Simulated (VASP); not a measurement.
# LiZn (Fd-3m) in VASP: further runs

Runs on LiZn. Level: r2SCAN. Tasks: single point.

Program: VASP 6.6.1. These are calculated values, not measurements. Logs are shortened: lines on timing, memory, paths and dates and some standing lists are left out, and cuts for length are marked.

## 1. The cell of the first run

Symmetry: Fd-3m, No. 227, cubic system. The conventional cell has a = 5.841 Å, b = 5.841 Å, c = 5.841 Å, α = 90.00°, β = 90.00°, γ = 90.00°. Within 3.3 Å of Li (site symmetry -43m) lie 10 Zn at 2.53 to 2.92 Å and 4 Li at 2.53 Å. Within 3.3 Å of Zn (site symmetry -43m) lie 4 Zn at 2.53 Å and 10 Li at 2.53 to 2.92 Å.

## 2. Single point, r2SCAN (12.45 Å³/atom)

Contents of POSCAR:

```
LiZn
1.0
    0.0000000000      2.9203559274      2.9203559274
    2.9203559274      0.0000000000      2.9203559274
    2.9203559274      2.9203559274      0.0000000000
Li Zn
2 2
Direct
    0.0000000000      0.0000000000      0.0000000000
    0.2500000000      0.2500000000      0.2500000000
    0.5000000000      0.5000000000      0.5000000000
    0.7500000000      0.7500000000      0.7500000000
```

Contents of INCAR.step1:

```
ALGO = Normal
EDIFF = 1E-4
ENCUT = 520
GGA = PE
ISMEAR = 0
LASPH = True
LCHARG = False
LREAL = False
LWAVE = True
NBANDS = 23
NELM = 60
PREC = Accurate
SIGMA = 0.1
```

Contents of INCAR.step2:

```
ALGO = Normal
EDIFF = 1E-7
ENCUT = 520
ISIF = 2
ISMEAR = 0
ISTART = 1
LASPH = True
LCHARG = False
LMIXTAU = True
LREAL = False
LWAVE = False
METAGGA = R2SCAN
NBANDS = 23
NELM = 60
PREC = Accurate
SIGMA = 0.1
```

Contents of KPOINTS:

```
k-points
0
Gamma
  12 12 12
```

Potentials or basis: VASP PAW PBE potentials, release 64 (Li_sv, Zn).

The run is started by

```
> cat potpaw_PBE.64/Li_sv/POTCAR potpaw_PBE.64/Zn/POTCAR > POTCAR
> cp INCAR.step1 INCAR
> mpirun -np 1 vasp_std > vasp.out
> cp INCAR.step2 INCAR
> mpirun -np 1 vasp_std > vasp.out
```

OUTCAR:

```text
EDIFF = 1E-7
   ENCUT = 520
   ISIF = 2
   ISMEAR = 0
   ISTART = 1
   LASPH = True
   LREAL = False
   METAGGA = R2SCAN
   NELM = 60
   PREC = Accurate

 ion  position               nearest neighbor table
   1  0.000  0.000  0.000-   4 2.53   4 2.53   4 2.53   2 2.53   4 2.53   2 2.53   2 2.53   2 2.53

   2  0.250  0.250  0.250-   1 2.53   1 2.53   1 2.53   1 2.53   3 2.53   3 2.53   3 2.53   3 2.53

   3  0.500  0.500  0.500-   2 2.53   2 2.53   2 2.53   2 2.53   4 2.53   4 2.53   4 2.53   4 2.53

   4  0.750  0.750  0.750-   3 2.53   3 2.53   3 2.53   1 2.53   3 2.53   1 2.53   1 2.53   1 2.53

  LATTYP: Found a face centered cubic cell.
 ALAT       =     5.8407118548

  Lattice vectors:

 A1 = (   0.0000000000,   2.9203559274,   2.9203559274)
 A2 = (   2.9203559274,   0.0000000000,   2.9203559274)
 A3 = (   2.9203559274,   2.9203559274,   0.0000000000)

Analysis of symmetry for initial positions (statically):
=====================================================================
 Subroutine PRICEL returns:
 Original cell was already a primitive cell.

 Routine SETGRP: Setting up the symmetry group for a
 face centered cubic supercell.

 Subroutine GETGRP returns: Found 48 space group operations
 (whereof 24 operations were pure point group operations)
 out of a pool of 48 trial point group operations.

The static configuration has the point symmetry T_d .
 The point group associated with its full space group is O_h .

Analysis of symmetry for dynamics (positions and initial velocities):
=====================================================================
 Subroutine PRICEL returns:
 Original cell was already a primitive cell.

 Routine SETGRP: Setting up the symmetry group for a
 face centered cubic supercell.

 Subroutine GETGRP returns: Found 48 space group operations
 (whereof 24 operations were pure point group operations)
 out of a pool of 48 trial point group operations.

The dynamic configuration has the point symmetry T_d .
 The point group associated with its full space group is O_h .

 Subroutine INISYM returns: Found 48 space group operations
 (whereof 24 operations are pure point group operations),
 and found     1 'primitive' translations

----------------------------------------------------------------------------------------

                                     Primitive cell

  volume of cell :      49.8124

  direct lattice vectors                    reciprocal lattice vectors
     0.000000000  2.920355927  2.920355927    -0.171212007  0.171212007  0.171212007
     2.920355927  0.000000000  2.920355927     0.171212007 -0.171212007  0.171212007
     2.920355927  2.920355927  0.000000000     0.171212007  0.171212007 -0.171212007

  length of vectors
     4.130006959  4.130006959  4.130006959     0.296547895  0.296547895  0.296547895

  position of ions in fractional coordinates (direct lattice)
     0.000000000  0.000000000  0.000000000
     0.250000000  0.250000000  0.250000000
     0.500000000  0.500000000  0.500000000
     0.750000000  0.750000000  0.750000000

  ion indices of the primitive-cell ions
   primitive index   ion index
                 1           1
                 2           2
                 3           3
                 4           4

----------------------------------------------------------------------------------------

 KPOINTS: k-points

Automatic generation of k-mesh.
 Grid dimensions read from file:
 generate k-points for:   12   12   12

 Generating k-lattice:

  Cartesian coordinates                     Fractional coordinates (reciprocal lattice)
    -0.014267667  0.014267667  0.014267667     0.083333333  0.000000000  0.000000000
     0.014267667 -0.014267667  0.014267667     0.000000000  0.083333333  0.000000000
     0.014267667  0.014267667 -0.014267667     0.000000000  0.000000000  0.083333333

  Length of vectors
     0.024712325  0.024712325  0.024712325

  Shift w.r.t. Gamma in fractional coordinates (k-lattice)
     0.000000000  0.000000000  0.000000000

 Subroutine IBZKPT returns following result:
 ===========================================

 Found     72 irreducible k-points:

 Following reciprocal coordinates:
            Coordinates               Weight
  0.000000  0.000000  0.000000      1.000000
  0.083333  0.000000  0.000000      8.000000
  0.166667  0.000000  0.000000      8.000000
  0.250000  0.000000  0.000000      8.000000
  0.333333  0.000000  0.000000      8.000000
  0.416667  0.000000  0.000000      8.000000
[... 16 lines left out ...]
  0.500000  0.166667  0.000000     24.000000
 -0.416667  0.166667  0.000000     24.000000
 [... further k-points ...]
   k-points           NKPTS =     72   k-points in BZ     NKDIM =     72   number of bands    NBANDS=     23
   number of dos      NEDOS =    301   number of ions     NIONS =      4
   total plane-waves  NPLWV =  32768
   dimension x,y,z NGX =    32 NGY =   32 NGZ =   32
   dimension x,y,z NGXF=    64 NGYF=   64 NGZF=   64
   ions per type =               2   2
   NGX,Y,Z   is equivalent  to a cutoff of  12.88, 12.88, 12.88 a.u.
   NGXF,Y,Z  is equivalent  to a cutoff of  25.76, 25.76, 25.76 a.u.
 SYSTEM =  unknown system
   PREC   = accura    normal or accurate (medium, high low for compatibility)
   ISTART =      1    job   : 0-new  1-cont  2-samecut
   ICHARG =      0    charge: 1-file 2-atom 10-const
   ISPIN  =      1    spin polarized calculation?
   LNONCOLLINEAR =      F non collinear calculations
   LSORBIT =      F    spin-orbit coupling
   LASPH  =      T    aspherical Exc in radial PAW
   ENCUT  =  520.0 eV  38.22 Ry    6.18 a.u.   7.68  7.68  7.68*2*pi/ulx,y,z
   NELM   =     60;   NELMIN=  2; NELMDL=  0     # of ELM steps
   EDIFF  = 0.1E-06   stopping-criterion for ELM
   LREAL  =      F    real-space projection
   EDIFFG = 0.1E-05   stopping-criterion for IOM
   NSW    =      0    number of steps for IOM
   IBRION =     -1    ionic relax: 0-MD 1-quasi-New 2-CG
   NFREE  =      0    steps in history (QN), initial steepest desc. (CG)
   ISIF   =      2    stress and relaxation
   ISYM   =      2    0-nonsym 1-usesym 2-fastsym
   POTIM  = 0.5000    time-step for ionic-motion
   TEBEG  =    0.0;   TEEND  =   0.0 temperature during run
   PSTRESS=    0.0 pullay stress
   NELECT =      30.0000    total number of electrons
   NUPDOWN=      -1.0000    fix difference up-down
   EMIN   =  10.00;   EMAX   =-10.00  energy-range for DOS
   EFERMI =   0.00;   METHOD = LEGACY
   ISMEAR =     0;   SIGMA  =   0.10  broadening in eV -4-tet -1-fermi 0-gaus
   EFERMI_NEDOS =   21; number of points for ismear=-14 and -15
   IALGO  =     38    algorithm
   IMIX   =      4    mixing-type and parameters
     AMIX     =   0.40;   BMIX     =  1.00
     AMIX_MAG =   1.60;   BMIX_MAG =  1.00
  volume/ion in A,a.u.               =      12.45        84.04
  Fermi-wavevector in a.u.,A,eV,Ry     =   1.382514  2.612572 26.005418  1.911344
  Thomas-Fermi vector in A             =   2.507198
   LORBIT       =      0    0 simple, 1 ext, 2 COOP (PROOUT), +10 PAW based schemes
   METAGGA = R2SCAN    functional components
   LHFCALC =     F    Hartree Fock is set to
   AEXX    =    0.0000 exact exchange contribution
   IVDW    =     0    specifies the selected vdW correction
   LEPSILON=     F    determine dielectric tensor
   LRPA    =     F    only Hartree local field effects (RPA)
 non-spin polarized calculation
 Gauss-broadening in eV      SIGMA  =   0.10
  energy-cutoff  :      520.00
  volume of cell :       49.81
 maximum number of plane-waves:      1363
   NGX = 15   NGY = 15   NGZ = 15

 number of electron      30.0000005 magnetization

 Free energy of the ion-electron system (eV)
  ---------------------------------------------------
  ext. energy  EPLUGINS =         0.00000000
  ---------------------------------------------------
  free energy    TOTEN  =       -23.30043879 eV

  energy without entropy =      -23.29306197  energy(sigma->0) =      -23.29675038

 E-fermi :   2.8735     XC(G=0): -11.4304

 val. band max:        2.8645365262   @ k =   0.2500   0.1667   0.0000
 cond. band min:       2.8744589683   @ k =   0.5000   0.3333   0.1667
 fundamental gap:      0.0099224420
 Fermi energy:         2.8734816017

 k-point     1 :       0.0000    0.0000    0.0000
  band No.  band energies     occupation
      1     -44.6176      2.00000
      2     -44.5260      2.00000
      3      -5.9424      2.00000
      4      -5.0315      2.00000
      5      -5.0315      2.00000
      6      -5.0315      2.00000
[... 15 lines left out ...]
     22      10.3401      0.00000
     23      10.3406      0.00000

 k-point     2 :       0.0833    0.0000    0.0000
  band No.  band energies     occupation
      1     -44.6164      2.00000
      2     -44.5271      2.00000
      3      -5.8716      2.00000
      4      -5.0702      2.00000
      5      -5.0702      2.00000
      6      -5.0268      2.00000
[... 15 lines left out ...]
     22      10.1500      0.00000
     23      11.1308      0.00000

 k-point     3 :       0.1667    0.0000    0.0000
  band No.  band energies     occupation
      1     -44.6130      2.00000
      2     -44.5303      2.00000
      3      -5.6728      2.00000
      4      -5.0970      2.00000
      5      -5.0970      2.00000
      6      -5.0139      2.00000
[... 15 lines left out ...]
     22      10.6767      0.00000
     23      12.5493      0.00000
[... 495 lines left out ...]
 k-point    23 :       0.5000    0.1667    0.0000
  band No.  band energies     occupation
      1     -44.5910      2.00000
      2     -44.5514      2.00000
      3      -5.1379      2.00000
      4      -5.0551      2.00000
      5      -5.0147      2.00000
      6      -4.9618      2.00000
[... 15 lines left out ...]
     22      14.8208      0.00000
     23      16.3482      0.00000

 k-point    24 :      -0.4167    0.1667    0.0000
  band No.  band energies     occupation
      1     -44.5903      2.00000
      2     -44.5520      2.00000
      3      -5.1145      2.00000
      4      -5.0913      2.00000
      5      -4.9975      2.00000
      6      -4.9602      2.00000
[... 15 lines left out ...]
     22      13.4638      0.00000
     23      15.2271      0.00000

 [... further k-points ...]

------------------------ aborting loop because EDIFF is reached ----------------------------------------

  FORCE on cell =-STRESS in cart. coord.  units (eV):
  Direction    XX          YY          ZZ          XY          YZ          ZX
  --------------------------------------------------------------------------------------
  -------------------------------------------------------------------------------------
  Total        2.4487523      2.4487523      2.4487523      0.0000000      0.0000000     -0.0000000
  in kB       78.7622460     78.7622460     78.7622460      0.0000000      0.0000000     -0.0000000
  external PRESSURE =      78.7622460 kB  Pullay stress =       0.0000000 kB

 VOLUME and BASIS-vectors are now :
 -----------------------------------------------------------------------------
  energy-cutoff  :      520.00
  volume of cell :       49.81
      direct lattice vectors                 reciprocal lattice vectors
     0.000000000  2.920355927  2.920355927    -0.171212007  0.171212007  0.171212007
     2.920355927  0.000000000  2.920355927     0.171212007 -0.171212007  0.171212007
     2.920355927  2.920355927  0.000000000     0.171212007  0.171212007 -0.171212007

 POSITION                                       TOTAL-FORCE (eV/Angst)
 -----------------------------------------------------------------------------------
      0.00000      0.00000      0.00000        -0.000000      0.000000      0.000000
      1.46018      1.46018      1.46018        -0.000000      0.000000      0.000000
      2.92036      2.92036      2.92036        -0.000000     -0.000000     -0.000000
      4.38053      4.38053      4.38053         0.000000      0.000000      0.000000
 -----------------------------------------------------------------------------------
    total drift:                               -0.000000     -0.000000      0.000000

  FREE ENERGIE OF THE ION-ELECTRON SYSTEM (eV)
  ---------------------------------------------------
  free  energy   TOTEN  =       -23.3004387875 eV

  energy  without entropy=      -23.2930619723  energy(sigma->0) =      -23.29675038
```

Run time: 3.3 min. Hardware: 1 thread of Intel Xeon Platinum 8375C at 2.90GHz (Ice Lake), shared host; peak memory 0.23 GiB.

What came out:

* Free energy: -23.3004 eV
* Band gap on the k mesh: zero (bands 15 and 16 overlap by 5.80 eV)

Caveat: the cutoff is under 1.25 times the usual one of these potentials, so pressure, stress and relaxed cells hold a basis-set (Pulay) error; the PAW data sets were made with another functional, which shifts forces and pressure a little.

## 3. Single point, r2SCAN (12.88 Å³/atom)

This run uses another cell than the first one, of 12.88 Å³/atom.

Contents of POSCAR:

```
LiZn
1.0
    0.0000000000      2.9531716620      2.9531716620
    2.9531716620      0.0000000000      2.9531716620
    2.9531716620      2.9531716620      0.0000000000
Li Zn
2 2
Direct
    0.0000000000      0.0000000000      0.0000000000
    0.2500000000      0.2500000000      0.2500000000
    0.5000000000      0.5000000000      0.5000000000
    0.7500000000      0.7500000000      0.7500000000
```

Contents of INCAR.step1:

```
PREC = Accurate
ENCUT = 520
ISMEAR = 0
SIGMA = 0.1
LREAL = False
LASPH = True
NELM = 100
NBANDS = 23
GGA = PE
ALGO = Normal
EDIFF = 1E-4
LWAVE = True
LCHARG = False
```

Contents of INCAR.step2:

```
PREC = Accurate
ENCUT = 520
EDIFF = 1E-7
ISMEAR = 0
SIGMA = 0.1
LREAL = False
LASPH = True
NELM = 100
ALGO = Normal
ISIF = 2
LWAVE = False
LCHARG = False
METAGGA = R2SCAN
LMIXTAU = True
NBANDS = 23
ISTART = 1
```

Contents of KPOINTS:

```
regular mesh
0
Gamma
  12 12 12
```

Potentials or basis: VASP PAW PBE potentials, release 64 (Li_sv, Zn).

The run is started by

```
> cat potpaw_PBE.64/Li_sv/POTCAR potpaw_PBE.64/Zn/POTCAR > POTCAR
> cp INCAR.step1 INCAR
> mpirun -np 1 vasp_std > vasp.out
> cp INCAR.step2 INCAR
> mpirun -np 1 vasp_std > vasp.out
```

It took 3.1 min on 1 thread of Intel Xeon Platinum 8375C at 2.90GHz (Ice Lake), shared host; peak memory 0.23 GiB.

It converged, with:

```yaml
Free_energy: -23.3720 eV
Band_gap_on_the_k_mesh: zero (bands 15 and 16 overlap by 5.68 eV)
```

Levels at points of the mesh, in eV from the Fermi level:
| k point | band 11 | band 12 | band 13 | band 14 | band 15 | band 16 | band 17 | band 18 | band 19 | band 20 |
| --- | --- | --- | --- | --- | --- | --- | --- | --- | --- | --- |
| (0.00, 0.00, 0.00) | -7.32 | -7.04 | -7.04 | 3.94 | 3.94 | 3.94 | 4.06 | 4.06 | 4.06 | 7.01 |
| (0.50, 0.00, 0.00) | -7.07 | -7.07 | -5.92 | -4.23 | 1.92 | 1.92 | 3.64 | 3.64 | 4.79 | 8.69 |
| (0.50, 0.50, 0.00) | -7.03 | -7.03 | -4.50 | -4.50 | -1.25 | -1.25 | 3.52 | 3.52 | 12.13 | 12.13 |

Caveat: the cutoff is under 1.25 times the usual one of these potentials, so pressure, stress and relaxed cells hold a basis-set (Pulay) error; the PAW data sets were made with another functional, which shifts forces and pressure a little.
